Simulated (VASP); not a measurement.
# Cs2AgBiBr6 (Fm-3m) in VASP: single point with PBE0

Aim: the single point of Cs2AgBiBr6 with PBE0.

Program: VASP 6.6.1. These are calculated values, not measurements. Logs are shortened: lines on timing, memory, paths and dates and some standing lists are left out, and cuts for length are marked.

## Step 1: The cell of the first run

The structure is cubic, space group Fm-3m (No. 225). Conventional cell: a = 11.488 Å, b = 11.488 Å, c = 11.488 Å, α = 90.00°, β = 90.00°, γ = 90.00°. Cs (site symmetry -43m) has 12 Br at 4.06 Å and 4 Ag at 4.97 Å and 4 Bi at 4.97 Å within 5.3 Å. Within 3.8 Å of Ag (site symmetry m-3m) lie 6 Br at 2.86 Å. Within 3.8 Å of Bi (site symmetry m-3m) lie 6 Br at 2.88 Å. Within 3.8 Å of Br (site symmetry 4mm) lie 1 Ag at 2.86 Å and 1 Bi at 2.88 Å.

## Step 2: Single point, PBE0

File POSCAR:

```
Cs2AgBiBr6
1.0
    0.0000000000      5.7441480000      5.7441480000
    5.7441480000      0.0000000000      5.7441480000
    5.7441480000      5.7441480000      0.0000000000
Cs Ag Bi Br
2 1 1 6
Direct
    0.7500000000      0.7500000000      0.7500000000
    0.2500000000      0.2500000000      0.2500000000
    0.5000000000      0.5000000000      0.5000000000
    0.0000000000      0.0000000000      0.0000000000
    0.7491940000      0.2508060000      0.2508060000
    0.2508060000      0.2508060000      0.7491940000
    0.2508060000      0.7491940000      0.7491940000
    0.2508060000      0.7491940000      0.2508060000
    0.7491940000      0.2508060000      0.7491940000
    0.7491940000      0.7491940000      0.2508060000
```

File INCAR.step1:

```
  PREC = Accurate
  ENCUT = 520
  EDIFF = 1E-5
  ISMEAR = 0
  SIGMA = 0.01
  LREAL = False
  LASPH = True
  NELM = 100
  ALGO = Normal
  ISIF = 2
  LWAVE = True
  NBANDS = 54
  GGA = PE
  LUSENCCL = False
```

File INCAR.step2:

```
  PREC = Accurate
  ENCUT = 520
  EDIFF = 1E-6
  ISMEAR = 0
  SIGMA = 0.01
  LREAL = False
  LASPH = True
  NELM = 100
  ALGO = Normal
  ISIF = 2
  LWAVE = False
  LCHARG = True
  GGA = PE
  LHFCALC = True
  AEXX = 0.25
  PRECFOCK = Fast
  LELF = True
  LVHAR = True
  NBANDS = 54
  ISTART = 1
  LUSENCCL = False
```

File KPOINTS:

```
Automatic mesh
0
Gamma
  2 2 2
```

Potentials or basis: VASP PAW PBE potentials, release 64 (Cs_sv, Ag, Bi_d, Br).

Run with:

```
$ cat potpaw_PBE.64/Cs_sv/POTCAR potpaw_PBE.64/Ag/POTCAR potpaw_PBE.64/Bi_d/POTCAR potpaw_PBE.64/Br/POTCAR > POTCAR
$ cp INCAR.step1 INCAR
$ mpirun -np 1 vasp_std > vasp.out
$ cp INCAR.step2 INCAR
$ mpirun -np 1 vasp_std > vasp.out
```

OUTCAR:

```text
PREC = Accurate
   ENCUT = 520
   EDIFF = 1E-6
   ISMEAR = 0
   LREAL = False
   LASPH = True
   NELM = 100
   ISIF = 2
   GGA = PE
   LHFCALC = True
   AEXX = 0.25
   PRECFOCK = Fast
   ISTART = 1

 ion  position               nearest neighbor table
   1  0.750  0.750  0.750-
   2  0.250  0.250  0.250-
   3  0.500  0.500  0.500-   5 2.86   6 2.86   7 2.86   8 2.86   9 2.86  10 2.86
   4  0.000  0.000  0.000-   5 2.88   6 2.88   7 2.88   8 2.88   9 2.88  10 2.88
   5  0.749  0.251  0.251-   3 2.86   4 2.88
   6  0.251  0.251  0.749-   3 2.86   4 2.88
   7  0.251  0.749  0.749-   3 2.86   4 2.88
   8  0.251  0.749  0.251-   3 2.86   4 2.88
   9  0.749  0.251  0.749-   3 2.86   4 2.88
  10  0.749  0.749  0.251-   3 2.86   4 2.88

  LATTYP: Found a face centered cubic cell.
 ALAT       =    11.4882960000

  Lattice vectors:

 A1 = (   0.0000000000,   5.7441480000,   5.7441480000)
 A2 = (   5.7441480000,   0.0000000000,   5.7441480000)
 A3 = (   5.7441480000,   5.7441480000,   0.0000000000)

Analysis of symmetry for initial positions (statically):
=====================================================================
 Subroutine PRICEL returns:
 Original cell was already a primitive cell.

 Routine SETGRP: Setting up the symmetry group for a
 face centered cubic supercell.

 Subroutine GETGRP returns: Found 48 space group operations
 (whereof 48 operations were pure point group operations)
 out of a pool of 48 trial point group operations.

The static configuration has the point symmetry O_h .

Analysis of symmetry for dynamics (positions and initial velocities):
=====================================================================
 Subroutine PRICEL returns:
 Original cell was already a primitive cell.

 Routine SETGRP: Setting up the symmetry group for a
 face centered cubic supercell.

 Subroutine GETGRP returns: Found 48 space group operations
 (whereof 48 operations were pure point group operations)
 out of a pool of 48 trial point group operations.

The dynamic configuration has the point symmetry O_h .

 Subroutine INISYM returns: Found 48 space group operations
 (whereof 48 operations are pure point group operations),
 and found     1 'primitive' translations

----------------------------------------------------------------------------------------

                                     Primitive cell

  volume of cell :     379.0590

  direct lattice vectors                    reciprocal lattice vectors
     0.000000000  5.744148000  5.744148000    -0.087045111  0.087045111  0.087045111
     5.744148000  0.000000000  5.744148000     0.087045111 -0.087045111  0.087045111
     5.744148000  5.744148000  0.000000000     0.087045111  0.087045111 -0.087045111

  length of vectors
     8.123452006  8.123452006  8.123452006     0.150766555  0.150766555  0.150766555

  position of ions in fractional coordinates (direct lattice)
     0.750000000  0.750000000  0.750000000
     0.250000000  0.250000000  0.250000000
     0.500000000  0.500000000  0.500000000
     0.000000000  0.000000000  0.000000000
     0.749194000  0.250806000  0.250806000
     0.250806000  0.250806000  0.749194000
     0.250806000  0.749194000  0.749194000
     0.250806000  0.749194000  0.250806000
     0.749194000  0.250806000  0.749194000
     0.749194000  0.749194000  0.250806000

  ion indices of the primitive-cell ions
   primitive index   ion index
                 1           1
                 2           2
                 3           3
                 4           4
                 5           5
                 6           6
                 7           7
                 8           8
                 9           9
                10          10

----------------------------------------------------------------------------------------

 KPOINTS: Automatic mesh

Automatic generation of k-mesh.
 Grid dimensions read from file:
 generate k-points for:    2    2    2

 Generating k-lattice:

  Cartesian coordinates                     Fractional coordinates (reciprocal lattice)
    -0.043522555  0.043522555  0.043522555     0.500000000  0.000000000  0.000000000
     0.043522555 -0.043522555  0.043522555     0.000000000  0.500000000  0.000000000
     0.043522555  0.043522555 -0.043522555     0.000000000  0.000000000  0.500000000

  Length of vectors
     0.075383277  0.075383277  0.075383277

  Shift w.r.t. Gamma in fractional coordinates (k-lattice)
     0.000000000  0.000000000  0.000000000

 Subroutine IBZKPT returns following result:
 ===========================================

 Found      3 irreducible k-points:

 Following reciprocal coordinates:
            Coordinates               Weight
  0.000000  0.000000  0.000000      1.000000
  0.500000  0.000000  0.000000      4.000000
  0.500000  0.500000  0.000000      3.000000
   k-points           NKPTS =      3   k-points in BZ     NKDIM =      8   number of bands    NBANDS=     54
   number of dos      NEDOS =    301   number of ions     NIONS =     10
   total plane-waves  NPLWV = 216000
   dimension x,y,z NGX =    60 NGY =   60 NGZ =   60
   dimension x,y,z NGXF=   120 NGYF=  120 NGZF=  120
   ions per type =               2   1   1   6
   NGX,Y,Z   is equivalent  to a cutoff of  12.28, 12.28, 12.28 a.u.
   NGXF,Y,Z  is equivalent  to a cutoff of  24.56, 24.56, 24.56 a.u.
 SYSTEM =  unknown system
   PREC   = accura    normal or accurate (medium, high low for compatibility)
   ISTART =      1    job   : 0-new  1-cont  2-samecut
   ICHARG =      0    charge: 1-file 2-atom 10-const
   ISPIN  =      1    spin polarized calculation?
   LNONCOLLINEAR =      F non collinear calculations
   LSORBIT =      F    spin-orbit coupling
   LASPH  =      T    aspherical Exc in radial PAW
   ENCUT  =  520.0 eV  38.22 Ry    6.18 a.u.  15.10 15.10 15.10*2*pi/ulx,y,z
   NELM   =    100;   NELMIN=  2; NELMDL=  0     # of ELM steps
   EDIFF  = 0.1E-05   stopping-criterion for ELM
   LREAL  =      F    real-space projection
   EDIFFG = 0.1E-04   stopping-criterion for IOM
   NSW    =      0    number of steps for IOM
   IBRION =     -1    ionic relax: 0-MD 1-quasi-New 2-CG
   NFREE  =      0    steps in history (QN), initial steepest desc. (CG)
   ISIF   =      2    stress and relaxation
   ISYM   =      3    0-nonsym 1-usesym 2-fastsym
   POTIM  = 0.5000    time-step for ionic-motion
   TEBEG  =    0.0;   TEEND  =   0.0 temperature during run
   PSTRESS=    0.0 pullay stress
   NELECT =      86.0000    total number of electrons
   NUPDOWN=      -1.0000    fix difference up-down
   EMIN   =  10.00;   EMAX   =-10.00  energy-range for DOS
   EFERMI =   0.00;   METHOD = LEGACY
   ISMEAR =     0;   SIGMA  =   0.01  broadening in eV -4-tet -1-fermi 0-gaus
   EFERMI_NEDOS =   21; number of points for ismear=-14 and -15
   IALGO  =     38    algorithm
   IMIX   =      1    mixing-type and parameters
     AMIX     =   0.40;   BMIX     =  1.00
     AMIX_MAG =   1.60;   BMIX_MAG =  1.00
  volume/ion in A,a.u.               =      37.91       255.80
  Fermi-wavevector in a.u.,A,eV,Ry     =   0.998478  1.886851 13.564454  0.996959
  Thomas-Fermi vector in A             =   2.130705
   LORBIT       =      0    0 simple, 1 ext, 2 COOP (PROOUT), +10 PAW based schemes
   GGA     = PE    functional components
   LHFCALC =     T    Hartree Fock is set to
   PRECFOCK=fast      Normal, Fast or Accurate (Low or Medium for compatibility)
   ENCUT4O =  -1.0   cutoff for four orbital integrals eV
   NKREDX  =     1    reduce k-point grid by
   NKREDY  =     1    reduce k-point grid by
   NKREDZ  =     1    reduce k-point grid by
   AEXX    =    0.2500 exact exchange contribution
   HFSCREEN=    0.0000 screening length (either q_TF or 0.3 A-1)
   HFSCREENC=   0.0000 screening length for correlation (either q_TF or 0.3 A-1)
   ENCUTFOCK=  -1.0 apply spherical cutoff to Coloumb kernel
   IVDW    =     0    specifies the selected vdW correction
   LEPSILON=     F    determine dielectric tensor
   LRPA    =     F    only Hartree local field effects (RPA)
 non-spin polarized calculation
 Gauss-broadening in eV      SIGMA  =   0.01
  energy-cutoff  :      520.00
  volume of cell :      379.06
 maximum number of plane-waves:     10200
  NGX = 32; NGY = 32; NGZ = 32

 number of electron      85.9999987 magnetization

 Free energy of the ion-electron system (eV)
  ---------------------------------------------------
  ext. energy  EPLUGINS =         0.00000000
  ---------------------------------------------------
  free energy    TOTEN  =       -38.56240399 eV

  energy without entropy =      -38.56240399  energy(sigma->0) =      -38.56240399

 E-fermi :  -0.1552     XC(G=0):  -6.2103

 val. band max:       -0.2822524088   @ k =   0.5000   0.5000   0.0000
 cond. band min:       2.6601431117   @ k =   0.5000   0.0000   0.0000
 fundamental gap:      2.9423955205
 Fermi energy:        -0.1552085929

 k-point     1 :       0.0000    0.0000    0.0000
  band No.  band energies     occupation
      1     -25.2796      2.00000
      2     -25.2796      2.00000
      3     -25.2420      2.00000
      4     -25.2420      2.00000
      5     -25.2420      2.00000
      6     -22.4270      2.00000
[... 46 lines left out ...]
     53       7.1062      0.00000
     54       7.1063      0.00000

 k-point     2 :       0.5000    0.0000    0.0000
  band No.  band energies     occupation
      1     -25.2795      2.00000
      2     -25.2795      2.00000
      3     -25.2420      2.00000
      4     -25.2420      2.00000
      5     -25.2420      2.00000
      6     -22.4243      2.00000
[... 46 lines left out ...]
     53       7.7789      0.00000
     54       7.9332      0.00000

 k-point     3 :       0.5000    0.5000    0.0000
  band No.  band energies     occupation
      1     -25.2796      2.00000
      2     -25.2794      2.00000
      3     -25.2420      2.00000
      4     -25.2420      2.00000
      5     -25.2420      2.00000
      6     -22.4250      2.00000
[... 46 lines left out ...]
     53       7.9691      0.00000
     54       8.2084      0.00000

------------------------ aborting loop because EDIFF is reached ----------------------------------------

  FORCE on cell =-STRESS in cart. coord.  units (eV):
  Direction    XX          YY          ZZ          XY          YZ          ZX
  --------------------------------------------------------------------------------------
  -------------------------------------------------------------------------------------
  Total       -1.2497046     -1.2497046     -1.2497046      0.0000000      0.0000000     -0.0000000
  in kB       -5.2821545     -5.2821545     -5.2821545      0.0000000      0.0000000     -0.0000000
  external PRESSURE =      -5.2821545 kB  Pullay stress =       0.0000000 kB

 VOLUME and BASIS-vectors are now :
 -----------------------------------------------------------------------------
  energy-cutoff  :      520.00
  volume of cell :      379.06
      direct lattice vectors                 reciprocal lattice vectors
     0.000000000  5.744148000  5.744148000    -0.087045111  0.087045111  0.087045111
     5.744148000  0.000000000  5.744148000     0.087045111 -0.087045111  0.087045111
     5.744148000  5.744148000  0.000000000     0.087045111  0.087045111 -0.087045111

 POSITION                                       TOTAL-FORCE (eV/Angst)
 -----------------------------------------------------------------------------------
      8.61622      8.61622      8.61622        -0.000000     -0.000000     -0.000000
      2.87207      2.87207      2.87207         0.000000      0.000000      0.000000
      5.74415      5.74415      5.74415        -0.000000     -0.000000      0.000000
      0.00000      0.00000      0.00000        -0.000000      0.000000     -0.000000
      2.88133      5.74415      5.74415        -0.194118      0.000000      0.000000
      5.74415      5.74415      2.88133        -0.000000      0.000000     -0.194118
      8.60696      5.74415      5.74415         0.194118      0.000000      0.000000
      5.74415      2.88133      5.74415        -0.000000     -0.194118      0.000000
      5.74415      8.60696      5.74415        -0.000000      0.194118      0.000000
      5.74415      5.74415      8.60696        -0.000000      0.000000      0.194118
 -----------------------------------------------------------------------------------
    total drift:                                0.000001     -0.000030      0.000003

  FREE ENERGIE OF THE ION-ELECTRON SYSTEM (eV)
  ---------------------------------------------------
  free  energy   TOTEN  =       -38.5624039940 eV

  energy  without entropy=      -38.5624039940  energy(sigma->0) =      -38.56240399
```

Wall time 2.4 min (1 × NVIDIA H100 80GB with 1 thread of AMD EPYC 7R13 (Zen 3), shared host); peak memory 1.4 GiB.

What came out:

| Item | Value |
| --- | --- |
| Free energy | -38.5624 eV |
| Pressure | -0.5 GPa |
| Largest force | 0.194 eV/Å |
| Band gap on the k mesh | 2.94 eV (least direct gap 4.15 eV) |

Forces in eV/Å, atoms in the order of the input:
```
Cs   0.000  0.000  0.000
Cs   0.000  0.000  0.000
Ag   0.000  0.000  0.000
Bi   0.000  0.000  0.000
Br  -0.194  0.000  0.000
Br   0.000  0.000 -0.194
Br   0.194  0.000  0.000
Br   0.000 -0.194  0.000
Br   0.000  0.194  0.000
Br   0.000  0.000  0.194
```

Levels at points of the mesh, in eV from the valence-band top:
```csv
k point,band 41,band 42,band 43,band 44,band 45,band 46
"(0.00, 0.00, 0.00)",-1.19,-0.75,-0.75,3.93,3.93,3.93
"(0.50, 0.00, 0.00)",-1.28,-1.28,-1.21,2.94,5.16,5.16
"(0.50, 0.50, 0.00)",-1.20,-0.76,0.00,4.38,4.38,4.72
```

Caveat: the k points lie up to 0.47 Å⁻¹ apart; the PAW data sets were made with another functional, which shifts forces and pressure a little; spin-orbit coupling is left out, which moves the levels of the heavy elements. A k mesh can miss the band edges.
